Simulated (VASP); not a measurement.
# LuCd (Pm-3m) in VASP: notebook, part 2 of 3

VASP 6.6.1. The steps go on from the part before.

## 3. Relaxation of cell and atoms, LDA

This run uses another cell than the first one, of 24.13 Å³/atom.

INCAR reads:

```
  ALGO = Normal
  EDIFF = 1E-6
  EDIFFG = -0.01
  ENCUT = 600
  GGA = CA
  IBRION = 2
  ISIF = 3
  ISMEAR = -1
  LASPH = True
  LCHARG = False
  LREAL = False
  LWAVE = False
  NELM = 100
  NSW = 80
  PREC = Accurate
  SIGMA = 0.05
```

KPOINTS reads:

```
k-points
0
Gamma
  8 8 8
```

POSCAR reads:

```
LuCd
1.0
    3.6409900000      0.0000000000      0.0000000000
    0.0000000000      3.6409900000      0.0000000000
    0.0000000000      0.0000000000      3.6409900000
Lu Cd
1 1
Direct
    0.5000000000      0.5000000000      0.5000000000
    0.0000000000      0.0000000000      0.0000000000
```

Potentials or basis: VASP PAW PBE potentials, release 64 (Lu, Cd).

Run with:

```
> cat potpaw_PBE.64/Lu/POTCAR potpaw_PBE.64/Cd/POTCAR > POTCAR
> mpirun -np 1 vasp_std > vasp.out
```

Run time: 5.6 min. Hardware: 1 thread of Intel Xeon 8259CL, shared host; peak memory 0.2 GiB.

Results (log left out):

| Item | Value |
| --- | --- |
| Free energy | -7.3841 eV |
| Relaxed volume | 22.67 Å³/atom |
| Relaxed cell | a = 3.566 Å, b = 3.566 Å, c = 3.566 Å, α = 90.00°, β = 90.00°, γ = 90.00° |
| Space group after relaxing (to 0.1 Å) | Pm-3m (No. 221) |
| Energy gained by relaxing | 21.4 meV/atom |
| Ionic steps | 6 |
| Pressure after relaxing | -0.1 GPa |
| Band gap on the k mesh | zero (an odd number of electrons rules out a gap without spin polarisation) |

The path:
```csv
step,energy change (eV),largest force (eV/Å),pressure (GPa),volume (Å³)
1,0.0000,0.0000,-4.29,48.27
2,-0.0319,0.0000,1.48,43.89
3,-0.0429,0.0000,-0.15,45.25
4,-0.0428,0.0000,0.22,45.12
5,-0.0429,0.0000,0.18,45.19
6,-0.0429,0.0000,-0.06,45.35
```

Final structure:
```yaml
crystal:
  lattice:
    - [3.56601, 0.00000, 0.00000]
    - [0.00000, 3.56601, 0.00000]
    - [0.00000, 0.00000, 3.56601]
  atoms:
    - { symbol: Lu, position: [0.50000, 0.50000, 0.50000] }
    - { symbol: Cd, position: [0.00000, 0.00000, 0.00000] }
```

Levels at points of the mesh, in eV from the Fermi level:
| k point | band 15 | band 16 | band 17 | band 18 | band 19 | band 20 | band 21 | band 22 |
| --- | --- | --- | --- | --- | --- | --- | --- | --- |
| (0.00, 0.00, 0.00) | -5.35 | -5.35 | -5.33 | 0.17 | 0.17 | 4.49 | 4.49 | 4.49 |
| (0.50, 0.00, 0.00) | -5.31 | -5.31 | -4.39 | -4.23 | 0.25 | 1.40 | 1.40 | 4.39 |
| (0.50, 0.50, 0.00) | -5.32 | -5.32 | -3.78 | -0.63 | -0.63 | -0.11 | 3.14 | 3.14 |
| (0.50, 0.50, 0.50) | -5.33 | -5.33 | -1.99 | -1.99 | -1.99 | 0.53 | 4.99 | 4.99 |

Caveat: the PAW data sets were made with another functional, which shifts forces and pressure a little; spin-orbit coupling is left out, which moves the levels of the heavy elements.

## 4. Relaxation of cell and atoms, LDA, target pressure 2 GPa, at which the enthalpy is minimised

This run uses another cell than the first one, of 24.13 Å³/atom.

INCAR reads:

```
  ALGO = Normal
  EDIFF = 1E-7
  EDIFFG = -0.01
  ENCUT = 600
  GGA = CA
  IBRION = 2
  ISIF = 3
  ISMEAR = -1
  LASPH = T
  LCHARG = F
  LREAL = F
  LWAVE = F
  NELM = 80
  NSW = 80
  PREC = Accurate
  PSTRESS = 20.0
  SIGMA = 0.05
```

KPOINTS is that of step 3.

POSCAR is that of step 3.

Run with:

```
> cat potpaw_PBE.64/Lu/POTCAR potpaw_PBE.64/Cd/POTCAR > POTCAR
> mpirun -np 1 vasp_std > vasp.out
```

It took 3.9 min on 1 thread of Intel Xeon 8259CL, shared host; peak memory 0.2 GiB.

The run converged. Its results:

* Free energy: -7.3777 eV
* Relaxed volume: 22.11 Å³/atom
* Relaxed cell: a = 3.536 Å, b = 3.536 Å, c = 3.536 Å, α = 90.00°, β = 90.00°, γ = 90.00°
* Space group after relaxing (to 0.1 Å): Pm-3m (No. 221)
* Energy change on relaxing (the run minimises the enthalpy): -18.3 meV/atom
* Ionic steps: 3
* Pressure after relaxing: 2.0 GPa
* Band gap on the k mesh: zero (an odd number of electrons rules out a gap without spin polarisation)

The path:
```csv
step,energy change (eV),largest force (eV/Å),pressure (GPa),volume (Å³)
1,0.0000,0.0000,-4.34,48.27
2,0.0282,0.0000,7.20,41.90
3,-0.0365,0.0000,2.01,44.22
```

Final structure:
```yaml
crystal:
  lattice:
    - [3.53610, 0.00000, 0.00000]
    - [0.00000, 3.53610, 0.00000]
    - [0.00000, 0.00000, 3.53610]
  atoms:
    - { symbol: Lu, position: [0.50000, 0.50000, 0.50000] }
    - { symbol: Cd, position: [0.00000, 0.00000, 0.00000] }
```

Levels at points of the mesh, in eV from the Fermi level:
```
           k point  band 17  band 18  band 19  band 20  band 21  band 22
(0.00, 0.00, 0.00)    -5.28     0.16     0.16     4.61     4.61     4.61
(0.50, 0.00, 0.00)    -4.45    -4.23     0.22     1.41     1.41     4.49
(0.50, 0.50, 0.00)    -3.83    -0.61    -0.61    -0.07     3.21     3.21
(0.50, 0.50, 0.50)    -2.06    -2.06    -2.06     0.62     5.15     5.15
```

Caveat: the cell is relaxed towards a set pressure, so the run minimises the enthalpy, not the energy; the PAW data sets were made with another functional, which shifts forces and pressure a little; spin-orbit coupling is left out, which moves the levels of the heavy elements.

## 5. Relaxation of cell and atoms, LDA, target pressure 4 GPa, at which the enthalpy is minimised

This run uses another cell than the first one, of 24.13 Å³/atom.

INCAR reads:

```
SYSTEM = LuCd
  ALGO = Normal
  EDIFF = 1E-6
  EDIFFG = -0.01
  ENCUT = 600
  GGA = CA
  IBRION = 2
  ISIF = 3
  ISMEAR = -1
  LASPH = .TRUE.
  LCHARG = .FALSE.
  LREAL = .FALSE.
  LWAVE = .FALSE.
  NELM = 100
  NSW = 80
  PREC = Accurate
  PSTRESS = 40.0
  SIGMA = 0.05
```

KPOINTS reads:

```
k-points
0
G
  8 8 8
  0 0 0
```

POSCAR is that of step 4.

Potentials or basis: VASP PAW PBE potentials, release 64 (Lu, Cd).

Run with:

```
> cat potpaw_PBE.64/Lu/POTCAR potpaw_PBE.64/Cd/POTCAR > POTCAR
> mpirun -np 1 vasp_std > vasp.out
```

OUTCAR:

```text
SYSTEM = LuCd
   EDIFF = 1E-6
   EDIFFG = -0.01
   ENCUT = 600
   GGA = CA
   IBRION = 2
   ISIF = 3
   ISMEAR = -1
   LASPH = .TRUE.
   LREAL = .FALSE.
   NELM = 100
   NSW = 80
   PREC = Accurate
   PSTRESS = 40.0

 ion  position               nearest neighbor table
   1  0.500  0.500  0.500-   2 3.15   2 3.15   2 3.15   2 3.15   2 3.15   2 3.15   2 3.15   2 3.15

   2  0.000  0.000  0.000-   1 3.15   1 3.15   1 3.15   1 3.15   1 3.15   1 3.15   1 3.15   1 3.15

  LATTYP: Found a simple cubic cell.
 ALAT       =     3.6409900000

  Lattice vectors:

 A1 = (   3.6409900000,   0.0000000000,   0.0000000000)
 A2 = (   0.0000000000,   3.6409900000,   0.0000000000)
 A3 = (   0.0000000000,   0.0000000000,   3.6409900000)

Analysis of symmetry for initial positions (statically):
=====================================================================
 Subroutine PRICEL returns:
 Original cell was already a primitive cell.

 Routine SETGRP: Setting up the symmetry group for a
 simple cubic supercell.

 Subroutine GETGRP returns: Found 48 space group operations
 (whereof 48 operations were pure point group operations)
 out of a pool of 48 trial point group operations.

The static configuration has the point symmetry O_h .

Analysis of symmetry for dynamics (positions and initial velocities):
=====================================================================
 Subroutine PRICEL returns:
 Original cell was already a primitive cell.

 Routine SETGRP: Setting up the symmetry group for a
 simple cubic supercell.

 Subroutine GETGRP returns: Found 48 space group operations
 (whereof 48 operations were pure point group operations)
 out of a pool of 48 trial point group operations.

The dynamic configuration has the point symmetry O_h .

 Subroutine INISYM returns: Found 48 space group operations
 (whereof 48 operations are pure point group operations),
 and found     1 'primitive' translations

[... 129 lines left out ...]
 maximum number of plane-waves:      1640
 NGX is ok and might be reduce to    30
   NGX = 15   NGY = 15   NGZ = 15

--------------------------------------- Ionic step        1  -------------------------------------------

 number of electron      37.0000010 magnetization

 Free energy of the ion-electron system (eV)
  ---------------------------------------------------
  ext. energy  EPLUGINS =         0.00000000
  ---------------------------------------------------
  free energy    TOTEN  =        -7.34120415 eV

  energy without entropy =       -7.32607688  energy(sigma->0) =       -7.33364052

------------------------ aborting loop because EDIFF is reached ----------------------------------------

  FORCE on cell =-STRESS in cart. coord.  units (eV):
  Direction    XX          YY          ZZ          XY          YZ          ZX
  --------------------------------------------------------------------------------------
  -------------------------------------------------------------------------------------
  Total       -1.2924660     -1.2924660     -1.2924660     -0.0000000     -0.0000000      0.0000000
  in kB      -42.9013782    -42.9013782    -42.9013782     -0.0000000     -0.0000000      0.0000000
  external PRESSURE =     -82.9013782 kB  Pullay stress =      40.0000000 kB
[... 97 lines left out ...]
  energy  without entropy=       -7.3445265104  energy(sigma->0) =       -7.35279297

  enthalpy is  TOTEN    =        -6.2801076403 eV   P V=        1.0809517854

[... ionic steps 4 to 11 ...]

--------------------------------------- Ionic step       12  -------------------------------------------

 number of electron      36.9999998 magnetization

------------------------ aborting loop because EDIFF is reached ----------------------------------------
[... 71 lines left out ...]
--------------------------------------- Ionic step       14  -------------------------------------------

 number of electron      36.9999999 magnetization

 Free energy of the ion-electron system (eV)
  ---------------------------------------------------
  ext. energy  EPLUGINS =         0.00000000
  ---------------------------------------------------
  free energy    TOTEN  =        -7.35860879 eV

  energy without entropy =       -7.34201969  energy(sigma->0) =       -7.35031424

 E-fermi :   3.1441     XC(G=0): -12.0038

 val. band max:        3.1422562119   @ k =   0.3750   0.2500   0.1250
 cond. band min:       3.1663144213   @ k =   0.1250   0.0000   0.0000
 fundamental gap:      0.0240582093
 Fermi energy:         3.1441401012

 k-point     1 :       0.0000    0.0000    0.0000
  band No.  band energies     occupation
      1     -53.0274      2.00000
      2     -23.8109      2.00000
      3     -23.8109      2.00000
      4     -23.8109      2.00000
      5      -6.0351      2.00000
      6      -6.0351      2.00000
[... 589 lines left out ...]
     21       6.3673      0.00000
     22       6.4905      0.00000

 [... further k-points ...]

------------------------ aborting loop because EDIFF is reached ----------------------------------------

  FORCE on cell =-STRESS in cart. coord.  units (eV):
  Direction    XX          YY          ZZ          XY          YZ          ZX
  --------------------------------------------------------------------------------------
  -------------------------------------------------------------------------------------
  Total        1.0934759      1.0934759      1.0934759     -0.0000000      0.0000000      0.0000000
  in kB       40.5555758     40.5555758     40.5555758     -0.0000000      0.0000000      0.0000000
  external PRESSURE =       0.5555758 kB  Pullay stress =      40.0000000 kB
[... 21 lines left out ...]
  energy  without entropy=       -7.3420196899  energy(sigma->0) =       -7.35031424

  enthalpy is  TOTEN    =        -6.2801125246 eV   P V=        1.0784962644

 reached required accuracy - stopping structural energy minimisation
```

OSZICAR:

```text
N       E                     dE             d eps       ncg     rms          rms(c)
DAV:   1     0.231527065987E+03    0.23153E+03   -0.17863E+04  2048   0.582E+03
DAV:   2     0.115117691938E+02   -0.22002E+03   -0.21573E+03  1680   0.593E+02
DAV:   3    -0.661637192774E+01   -0.18128E+02   -0.17890E+02  2158   0.122E+02
[... 117 lines left out ...]
DAV:   3    -0.735837872713E+01    0.39325E-03   -0.33749E-03  2452   0.295E-01    0.617E-02
DAV:   4    -0.735848092333E+01   -0.10220E-03   -0.24231E-04  2408   0.182E-01    0.405E-02
DAV:   5    -0.735859773926E+01   -0.11682E-03   -0.26516E-04  2682   0.826E-02    0.253E-02
DAV:   6    -0.735860401625E+01   -0.62770E-05   -0.82481E-06  1712   0.301E-02    0.164E-02
DAV:   7    -0.735860872465E+01   -0.47084E-05   -0.12007E-05  2144   0.547E-02    0.126E-03
DAV:   8    -0.735860878903E+01   -0.64378E-07   -0.73873E-07   916   0.599E-03
  14 F= -.62801125E+01 E0= -.62718180E+01  d E =-.813279E-04
```

CONTCAR:

```text
LuCd
   1.00000000000000
     3.5087822073354458    0.0000000000000000   -0.0000000000000000
     0.0000000000000000    3.5087822073354458    0.0000000000000000
     0.0000000000000000    0.0000000000000000    3.5087822073354458
  Lu              Cd
     1     1
Direct
     0.5000000000000000    0.5000000000000000    0.5000000000000000
     0.0000000000000000    1.0000000000000000    0.0000000000000000

  0.00000000E+00  0.00000000E+00  0.00000000E+00
  0.00000000E+00  0.00000000E+00  0.00000000E+00
```

Wall time 9.5 min (1 thread of Intel Xeon 8259CL, shared host); peak memory 0.2 GiB.

What came out:

```yaml
Free_energy: -7.3586 eV
Relaxed_volume: 21.60 Å³/atom
Relaxed_cell: a = 3.509 Å, b = 3.509 Å, c = 3.509 Å, α = 90.00°, β = 90.00°, γ = 90.00°
Space_group_after_relaxing_to_0.1_Å: Pm-3m (No. 221)
Energy_change_on_relaxing_the_run_minimises_the_enthalpy: -8.7 meV/atom
Ionic_steps: 14
Pressure_after_relaxing: 4.1 GPa
Band_gap_on_the_k_mesh: zero (an odd number of electrons rules out a gap without spin polarisation)
```

Step by step:
| step | energy change (eV) | largest force (eV/Å) | pressure (GPa) | volume (Å³) |
| --- | --- | --- | --- | --- |
| 1 | 0.0000 | 0.0000 | -4.29 | 48.27 |
| 2 | 0.1414 | 0.0000 | 12.29 | 40.06 |
| 3 | -0.0199 | 0.0000 | 4.08 | 43.30 |
| 4 | -0.0221 | 0.0000 | 3.69 | 43.39 |
| 5 | -0.0219 | 0.0000 | 3.61 | 43.38 |
| 6 | -0.0213 | 0.0000 | 3.67 | 43.36 |
| 7 | -0.0213 | 0.0000 | 3.73 | 43.36 |
| 8 | -0.0213 | 0.0000 | 3.77 | 43.36 |
| 9 | -0.0213 | 0.0000 | 3.75 | 43.36 |
| 10 | -0.0211 | 0.0000 | 3.67 | 43.35 |
| 11 | -0.0209 | 0.0000 | 3.73 | 43.34 |
| 12 | -0.0204 | 0.0000 | 3.76 | 43.32 |
| 13 | -0.0194 | 0.0000 | 3.87 | 43.28 |
| 14 | -0.0174 | 0.0000 | 4.06 | 43.20 |

Final structure:
```yaml
crystal:
  lattice:
    - [3.50878, 0.00000, 0.00000]
    - [0.00000, 3.50878, 0.00000]
    - [0.00000, 0.00000, 3.50878]
  atoms:
    - { symbol: Lu, position: [0.50000, 0.50000, 0.50000] }
    - { symbol: Cd, position: [0.00000, 0.00000, 0.00000] }
```

Caveat: the cell is relaxed towards a set pressure, so the run minimises the enthalpy, not the energy; the PAW data sets were made with another functional, which shifts forces and pressure a little; spin-orbit coupling is left out, which moves the levels of the heavy elements.

[end of part 2 of 3]

The gap in the log of VASP goes by the Fermi energy; the results here count the filled bands.